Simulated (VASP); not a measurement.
**CaMoO4 (powellite) with optB86b-vdW: from relaxation to properties**

What structure and properties does optB86b-vdW give CaMoO4 (powellite), and how near are they to the measured ones? The steps: relaxing cell and atoms (optB86b-vdW), density, ELF and potential (optB86b-vdW), band structure (optB86b-vdW), total and projected DOS (optB86b-vdW), vibrations at Γ (optB86b-vdW), independent-particle dielectric function (optB86b-vdW) and bands along the symmetry lines (optB86b-vdW + SOC). The start is a cell from a database of measured crystal structures.

Calculated with VASP 6.6.1; optB86b-vdW; plane waves and PAW (Ca_sv, Mo_sv, O), in the first sound run; inputs show where later runs differ.

**Measured values to reproduce.**

“The high-pressure behavior of CaMoO4” (2017, arxiv:1709.09825) reports for CaMoO4, tetragonal scheelite, by synchrotron powder XRD (flux-grown crystals): lattice constant a (a axis) 5.224 ± 0.001 Å; lattice constant c (c axis) 11.427 ± 0.002 Å; band gap (direct optical gap from absorption edge) 4.5 ± 0.05 eV [optical absorption-edge gap of a thin platelet; excitonic effects not separated].

## Step 1: Starting point

Before any relaxation, the start is as follows. It takes space group I4_1/a (No. 88, tetragonal). The conventional cell has a = 5.224 Å, b = 5.224 Å, c = 11.428 Å, α = 90.00°, β = 90.00°, γ = 90.00°. Nearest to Ca lie 8 O at 2.44 to 2.47 Å. Nearest to Mo lie 4 O at 1.77 Å. Nearest to O lie 1 Mo at 1.77 Å and 2 Ca at 2.44 to 2.47 Å. Farther neighbours and most contacts between anions are not listed.

As a file:

```
Ca Mo O
1.0
    -5.22360    0.00000    0.00000
     0.00000    5.22360    0.00000
     2.61180   -2.61180   -5.71425
Ca Mo O
2 2 8
Direct
  0.75000 0.25000 0.50000
  0.00000 0.00000 0.00000
  0.25000 0.75000 0.50000
  0.50000 0.50000 0.00000
  0.01754 0.90896 0.33120
  0.65896 0.56366 0.83120
  0.31366 0.42224 0.33120
  0.17224 0.26754 0.83120
  0.73246 0.34104 0.16880
  0.09104 0.68634 0.66880
  0.43634 0.82776 0.16880
  0.57776 0.98246 0.66880
```

## Step 2: Relaxing cell and atoms (optB86b-vdW)

Properties are meant for the cell that this level of theory prefers, so cell and atoms are relaxed first (ISIF = 3) until forces and stress are small; EDIFFG sets the threshold. optB86b-vdW pairs nonlocal correlation with a less repulsive exchange of B86b form. LUSE_VDW switches on a nonlocal correlation term for dispersion.

Contents of INCAR:

```
SYSTEM = CaMoO4
PREC = Accurate
ENCUT = 520
EDIFF = 1E-06
NELM = 100
ISMEAR = 0
SIGMA = 0.05
LREAL = .FALSE.
ALGO = Normal
GGA = MK
AGGAC = 0
LUSE_VDW = .TRUE.
PARAM1 = 0.1234
PARAM2 = 1
LASPH = .TRUE.
NBANDS = 60
LORBIT = 11
LWAVE = .FALSE.
LCHARG = .FALSE.
KPAR = 8
IBRION = 2
NSW = 60
ISIF = 3
EDIFFG = -0.01
```

Contents of POSCAR:

```
CaMoO4
1.0
   -5.2236000000      0.0000000000      0.0000000000
    0.0000000000      5.2236000000      0.0000000000
    2.6118000000     -2.6118000000     -5.7142500000
Ca Mo O
2 2 8
Direct
    0.7500000000      0.2500000000      0.5000000000
    0.0000000000      0.0000000000      0.0000000000
    0.2500000000      0.7500000000      0.5000000000
    0.5000000000      0.5000000000      0.0000000000
    0.0175400000      0.9089600000      0.3312000000
    0.6589600000      0.5636600000      0.8312000000
    0.3136600000      0.4222400000      0.3312000000
    0.1722400000      0.2675400000      0.8312000000
    0.7324600000      0.3410400000      0.1688000000
    0.0910400000      0.6863400000      0.6688000000
    0.4363400000      0.8277600000      0.1688000000
    0.5777600000      0.9824600000      0.6688000000
```

Contents of KPOINTS:

```
Automatic mesh
0
Gamma
6 6 6
0 0 0
```

The projector-augmented-wave data sets are Ca_sv, Mo_sv and O (PBE family, release 64).

Launch:

```
$ mpirun -np 8 vasp_std
```

Log:

```text
[banner, memory and clock lines left out]
running    8 mpi-ranks, on    1 nodes
 distrk:  each k-point on    1 cores,    8 groups
 distr:  one band on    1 cores,    1 groups

 POSCAR found type information on POSCAR CaMoO
 POSCAR found :  3 types and      12 ions
|                                                                             |
|           W    W    AA    RRRRR   N    N  II  N    N   GGGG   !!!           |
|           W    W   A  A   R    R  NN   N  II  NN   N  G    G  !!!           |
|           W    W  A    A  R    R  N N  N  II  N N  N  G       !!!           |
|           W WW W  AAAAAA  RRRRR   N  N N  II  N  N N  G  GGG   !            |
|           WW  WW  A    A  R   R   N   NN  II  N   NN  G    G                |
|           W    W  A    A  R    R  N    N  II  N    N   GGGG   !!!           |
|                                                                             |
|     For optimal performance we recommend to set                             |
|       NCORE = 2 up to number-of-cores-per-socket                            |
|     NCORE specifies how many cores store one orbital (NPAR=cpu/NCORE).      |
|     This setting can greatly improve the performance of VASP for DFT.       |
|     The default, NCORE=1 might be grossly inefficient on modern             |
|     multi-core architectures or massively parallel machines. Do your        |
|     Unfortunately you need to use the default for GW and RPA                |
|     calculations (for HF NCORE is supported but not extensively tested      |
|     yet).                                                                   |
|                                                                             |

|                                                                             |
|               ----> ADVICE to this user running VASP <----                  |
|                                                                             |
|     You have switched on vdW-DFT.                                           |
|     This routine was written and supplied by Jiri Klimes. We recommend      |
|     that you carefully read and cite the following publications:            |
|       J. Klimes, D.R. Bowler, A. Michelides                                 |
|          J. Phys.: Cond Matt. 22 022201 (2010)                              |
|       J. Klimes, D.R. Bowler, A. Michelides                                 |
|          Phys. Rev. B. 83, 195131 (2011)                                    |
|     and references therein.                                                 |
|                                                                             |

|                                                                             |
|               ----> ADVICE to this user running VASP <----                  |
|                                                                             |
|     You enforced a specific xc type in the INCAR file but a different       |
|     [... a line on the potential file left out ...]
|     I HOPE YOU KNOW WHAT YOU ARE DOING!                                     |
|                                                                             |

 LDA part: xc-table for (Slater+PW92), standard interpolation
 POSCAR, INCAR and KPOINTS ok, starting setup
 FFT: planning ... GRIDC
 FFT: planning ... GRID_SOFT
 FFT: planning ... GRID
 WAVECAR not read
 entering main loop
       N       E                     dE             d eps       ncg     rms          rms(c)
DAV:   1     0.106809792803E+04    0.10681E+04   -0.54515E+04  4328   0.162E+03
DAV:   2    -0.179312925753E+02   -0.10860E+04   -0.10527E+04  5264   0.467E+02
DAV:   3    -0.945472699770E+02   -0.76616E+02   -0.76189E+02  5624   0.130E+02
DAV:   4    -0.968239126771E+02   -0.22766E+01   -0.22714E+01  6552   0.200E+01
DAV:   5    -0.969154397447E+02   -0.91527E-01   -0.91486E-01  6248   0.317E+00    0.897E+01
DAV:   6    -0.758231910819E+02    0.21092E+02   -0.14942E+02  5124   0.577E+01    0.163E+01
DAV:   7    -0.747057048205E+02    0.11175E+01   -0.40360E+01  4908   0.313E+01    0.244E+01
DAV:   8    -0.737654392678E+02    0.94027E+00   -0.30315E+00  5000   0.104E+01    0.287E+00
DAV:   9    -0.737808712381E+02   -0.15432E-01   -0.25363E-01  5952   0.224E+00    0.123E+00
DAV:  10    -0.737788973181E+02    0.19739E-02   -0.36986E-02  5656   0.127E+00    0.325E-01
DAV:  11    -0.737787084265E+02    0.18889E-03   -0.76872E-03  5732   0.422E-01    0.133E-01
DAV:  12    -0.737789061141E+02   -0.19769E-03   -0.89189E-04  5856   0.169E-01    0.925E-02
DAV:  13    -0.737788944779E+02    0.11636E-04   -0.11914E-04  5372   0.581E-02    0.154E-02
DAV:  14    -0.737788961033E+02   -0.16255E-05   -0.86642E-06  4976   0.142E-02    0.143E-02
DAV:  15    -0.737788949719E+02    0.11315E-05   -0.35777E-06  3844   0.115E-02    0.197E-03
DAV:  16    -0.737788950360E+02   -0.64107E-07   -0.50377E-07  2616   0.363E-03
   1 F= -.73778895E+02 E0= -.73778895E+02  d E =-.737789E+02
 curvature:   0.00 expect dE= 0.000E+00 dE for cont linesearch  0.000E+00
 trial: gam= 0.00000 g(F)=  0.153E+00 g(S)=  0.771E-01 ort = 0.000E+00 (trialstep = 0.100E+01)
 search vector abs. value=  0.230E+00
 bond charge predicted
       N       E                     dE             d eps       ncg     rms          rms(c)
DAV:   1    -0.740619396058E+02   -0.28304E+00   -0.58188E+01  4320   0.416E+01    0.157E+01
DAV:   2    -0.737200717158E+02    0.34187E+00   -0.15716E+00  4732   0.697E+00    0.573E+00
DAV:   3    -0.736477555338E+02    0.72316E-01   -0.53966E-01  5332   0.337E+00    0.266E+00
DAV:   4    -0.736145200873E+02    0.33235E-01   -0.69945E-02  5012   0.173E+00    0.357E-01
DAV:   5    -0.736140803792E+02    0.43971E-03   -0.22814E-02  6324   0.592E-01    0.154E-01
DAV:   6    -0.736144446461E+02   -0.36427E-03   -0.27884E-03  6820   0.165E-01    0.824E-02
DAV:   7    -0.736146760779E+02   -0.23143E-03   -0.54698E-04  6532   0.127E-01    0.559E-02
DAV:   8    -0.736146483979E+02    0.27680E-04   -0.17876E-04  5624   0.630E-02    0.814E-03
DAV:   9    -0.736146495554E+02   -0.11575E-05   -0.23719E-05  6464   0.153E-02    0.637E-03
DAV:  10    -0.736146487198E+02    0.83561E-06   -0.31469E-06  3872   0.763E-03
   2 F= -.73614649E+02 E0= -.73614649E+02  d E =0.164246E+00
[... from here on, the cycles between the ionic steps are left out ...]
   3 F= -.73810799E+02 E0= -.73810799E+02  d E =-.319038E-01
   4 F= -.73810805E+02 E0= -.73810805E+02  d E =-.319101E-01
   5 F= -.73813279E+02 E0= -.73813279E+02  d E =-.247367E-02
   6 F= -.73814191E+02 E0= -.73814191E+02  d E =-.338623E-02
   7 F= -.73814215E+02 E0= -.73814215E+02  d E =-.340970E-02
   8 F= -.73814658E+02 E0= -.73814658E+02  d E =-.443507E-03
   9 F= -.73814964E+02 E0= -.73814964E+02  d E =-.748731E-03
  10 F= -.73815072E+02 E0= -.73815072E+02  d E =-.108688E-03
  11 F= -.73815366E+02 E0= -.73815366E+02  d E =-.402624E-03
  12 F= -.73815802E+02 E0= -.73815802E+02  d E =-.838811E-03
 curvature:  -1.77 expect dE=-0.137E-02 dE for cont linesearch -0.190E-03
 ZBRENT: increasing intervall
 opt :   0.8524  next Energy=   -73.816123 (dE=-0.116E-02)
 bond charge predicted
       N       E                     dE             d eps       ncg     rms          rms(c)
DAV:   1    -0.738156630937E+02    0.14022E-03   -0.12267E+00  4320   0.493E+00    0.472E-01
DAV:   2    -0.738164202635E+02   -0.75717E-03   -0.21723E-02  4884   0.693E-01    0.129E-01
DAV:   3    -0.738161353588E+02    0.28490E-03   -0.85751E-04  5352   0.140E-01    0.668E-02
DAV:   4    -0.738160739400E+02    0.61419E-04   -0.22062E-04  5452   0.939E-02    0.608E-02
DAV:   5    -0.738160678670E+02    0.60730E-05   -0.37017E-05  6220   0.317E-02    0.255E-02
DAV:   6    -0.738160701019E+02   -0.22349E-05   -0.12382E-05  6048   0.144E-02    0.922E-03
DAV:   7    -0.738160714169E+02   -0.13151E-05   -0.11337E-06  2672   0.619E-03    0.971E-04
DAV:   8    -0.738160715022E+02   -0.85229E-07   -0.25528E-07  2496   0.277E-03
  13 F= -.73816072E+02 E0= -.73816072E+02  d E =-.110790E-02
 curvature:  -2.99 expect dE=-0.127E-03 dE for cont linesearch -0.120E-04
 trial: gam= 0.00000 g(F)=  0.125E-04 g(S)=  0.299E-04 ort =-0.294E-03 (trialstep = 0.201E+00)
 search vector abs. value=  0.424E-04
 reached required accuracy - stopping structural energy minimisation
```

Run time: 30 min. Hardware: 8 MPI ranks of AMD EPYC 7R43, shared host; peak memory 7.2 GiB.

Lines that name or quote the potential files are left out of all logs, and their timing lines are given in words.

OUTCAR, selected parts (step 2):

```text
ion  position               nearest neighbor table
   1  0.750  0.250  0.500-   6 2.44  11 2.44   9 2.44   8 2.44   5 2.47  12 2.47   7 2.47  10 2.47

  LATTYP: Found a body centered tetragonal cell.
 ALAT       =     5.2236000000
 C/A-ratio  =     2.1878589479

 Subroutine GETGRP returns: Found  8 space group operations
 (whereof  4 operations were pure point group operations)

The static configuration has the point symmetry S_4 .
 The point group associated with its full space group is C_4h.

 Found     36 irreducible k-points:

   k-points           NKPTS =     36   k-points in BZ     NKDIM =     36   number of bands    NBANDS=     60

   dimension x,y,z NGX =    40 NGY =   40 NGZ =   54
   dimension x,y,z NGXF=    80 NGYF=   80 NGZF=  108

   ENCUT  =  520.0 eV  38.22 Ry    6.18 a.u.   9.71  9.71 12.65*2*pi/ulx,y,z

   NELECT =      96.0000    total number of electrons

 k-points in reciprocal lattice and weights: Automatic mesh
   0.00000000  0.00000000  0.00000000       0.005
   0.16666667  0.00000000  0.00000000       0.037
   0.33333333  0.00000000  0.00000000       0.037
   0.50000000  0.00000000  0.00000000       0.019
   0.16666667  0.16666667  0.00000000       0.037
   0.33333333  0.16666667  0.00000000       0.037
   0.16666667  0.33333333  0.50000000       0.037
   0.50000000  0.16666667  0.00000000       0.037
   0.16666667  0.50000000  0.33333333       0.037
[...]
0.16666667  0.16666667  0.33333333       0.019
   0.00000000  0.00000000  0.50000000       0.005

 average (electrostatic) potential at core
       1 -43.9584       2 -43.9584       3 -79.2576       4 -79.2576       5 -71.2849
       6 -71.2849       7 -71.2849       8 -71.2849       9 -71.2849      10 -71.2849
      11 -71.2849      12 -71.2849

 E-fermi :   2.7466

 k-point     1 :       0.0000    0.0000    0.0000
  band No.  band energies     occupation
    ...
     44       1.2419      2.00000
     45       1.7194      2.00000
     46       2.0526      2.00000
     47       2.3780      2.00000
     48       2.3780      2.00000
     49       5.6941      0.00000
     50       6.1158      0.00000
     51       6.4126      0.00000
     52       6.4536      0.00000
     53       7.8608      0.00000
    ...

 k-point     2 :       0.1667    0.0000    0.0000
  band No.  band energies     occupation
    ...
     44       1.4484      2.00000
     45       1.6538      2.00000
     46       2.0652      2.00000
     47       2.2828      2.00000
     48       2.2949      2.00000
     49       5.7671      0.00000
     50       6.1481      0.00000
     51       6.3893      0.00000
     52       6.4562      0.00000
     53       7.8372      0.00000
    ...

 k-point     3 :       0.3333    0.0000    0.0000
  band No.  band energies     occupation
    ...
     44       1.6182      2.00000
     45       1.7238      2.00000
     46       1.9538      2.00000
     47       2.1053      2.00000
     48       2.1744      2.00000
     49       5.9380      0.00000
     50       6.2293      0.00000
     51       6.2671      0.00000
     52       6.4885      0.00000
     53       7.7553      0.00000
    ...

Total vdW correction in eV:     17.6242263

  Total        0.0310895      0.0310895      0.0741735      0.0000000      0.0000000      0.0000000
  in kB        0.3200739      0.3200739      0.7636339      0.0000001      0.0000000      0.0000000
  external PRESSURE =       0.4679272 kB  Pullay stress =       0.0000000 kB

  energy-cutoff  :      520.00
  volume of cell :      155.62
      direct lattice vectors                 reciprocal lattice vectors
    -5.230146865  0.000000009 -0.000000000    -0.191199220  0.000000000 -0.087886738
     0.000000009  5.230146865 -0.000000000     0.000000000  0.191199220 -0.087886738
     2.615073428 -2.615073437 -5.689140478     0.000000000 -0.000000000 -0.175773476

 POSITION                                       TOTAL-FORCE (eV/Angst)
 -----------------------------------------------------------------------------------
     -2.61507      0.00000     -2.84457        -0.000000     -0.000000     -0.000000
     -0.00000      0.00000     -0.00000        -0.000000     -0.000000     -0.000000
      0.00000      2.61507     -2.84457        -0.000000     -0.000000     -0.000000
     -2.61507      2.61507     -0.00000        -0.000000     -0.000000     -0.000000
      0.79357      3.88883     -1.87298         0.002703      0.004988     -0.000576
     -1.27376      0.79357     -4.71755        -0.004988      0.002703     -0.000576
     -0.79357      1.34132     -1.87298        -0.002703     -0.004988     -0.000576
      1.27376     -0.79357     -4.71755         0.004988     -0.002703     -0.000576
     -3.40864      1.34132     -0.97160        -0.002703     -0.004988      0.000576
      1.27376      1.82150     -3.81617         0.004988     -0.002703      0.000576
     -1.82150      3.88883     -0.97160         0.002703      0.004988      0.000576
     -1.27376      3.40864     -3.81617        -0.004988      0.002703      0.000576
 -----------------------------------------------------------------------------------
    total drift:                               -0.000000     -0.000000      0.000000

  FREE ENERGIE OF THE ION-ELECTRON SYSTEM (eV)
  ---------------------------------------------------
  free  energy   TOTEN  =       -73.8160715022 eV

  energy  without entropy=      -73.8160715022  energy(sigma->0) =      -73.81607150

Total vdW correction in eV:     17.6242195

 reached required accuracy - stopping structural energy minimisation

 total charge
# of ion       s       p       d       tot
------------------------------------------
    1        2.020   5.863   0.218   8.102
    2        2.020   5.863   0.218   8.102
    3        2.449   6.343   3.972  12.764
    4        2.449   6.343   3.972  12.764
    5        1.576   3.453   0.000   5.029
    6        1.576   3.453   0.000   5.029
    7        1.576   3.453   0.000   5.029
    8        1.576   3.453   0.000   5.029
    9        1.576   3.453   0.000   5.029
   10        1.576   3.453   0.000   5.029
   11        1.576   3.453   0.000   5.029
   12        1.576   3.453   0.000   5.029
--------------------------------------------------
tot         21.546  52.037   8.379  81.962

[... 3 further parts left out ...]
```

CONTCAR:

```
CaMoO4
   1.00000000000000
    -5.2301468654011138    0.0000000086260376   -0.0000000000000000
     0.0000000086260376    5.2301468654011138   -0.0000000000000000
     2.6150734283875376   -2.6150734370135758   -5.6891404777897634
  Ca              Mo              O
     2     2     8
Direct
     0.7500000000000000    0.2500000000000000    0.5000000000000000
     0.0000000000000000    0.0000000000000000    0.0000000000000000
     0.2500000000000000    0.7500000000000000    0.5000000000000000
     0.5000000000000000    0.5000000000000000    0.0000000000000000
     0.0128795632551390    0.9081508654692174    0.3292193515521668
     0.6581508654692174    0.5663397882970207    0.8292193515521669
     0.3163397882970208    0.4210684860829494    0.3292193515521668
     0.1710684860829495    0.2628795632551391    0.8292193515521669
     0.7371204367448609    0.3418491345307828    0.1707806484478332
     0.0918491345307826    0.6836602117029793    0.6707806484478331
     0.4336602117029792    0.8289315139170507    0.1707806484478332
     0.5789315139170507    0.9871204367448609    0.6707806484478331
```

The gap is read on the k-mesh alone, so it is an upper bound where the band edges lie off the mesh. The PAW data sets were made with PBE, which is usual practice but a small mismatch for other functionals. The run keeps the 8 symmetry operations of its start, so it cannot find a distortion of lower symmetry.

(Continued in part 2 of 6.)

[Lines on the potential files, build, host, timing and source positions are cut from VASP's logs without a mark.]

[Logs are printed without paths, hosts, clocks, repeated set-up lines and the standing remarks that a program may print on its own settings, such as how far it seeks lower states.]

[Hosts, paths, dates, database ids (printed as entryN), source tags and the programs' standing remarks are cut or masked in the printed files.]

[A measured line is paired with the nearest computed mode of its activity, which favours agreement.]

[In band tables of VASP the shares of atoms and orbitals are scaled to a sum of 1 inside the atoms' spheres.]
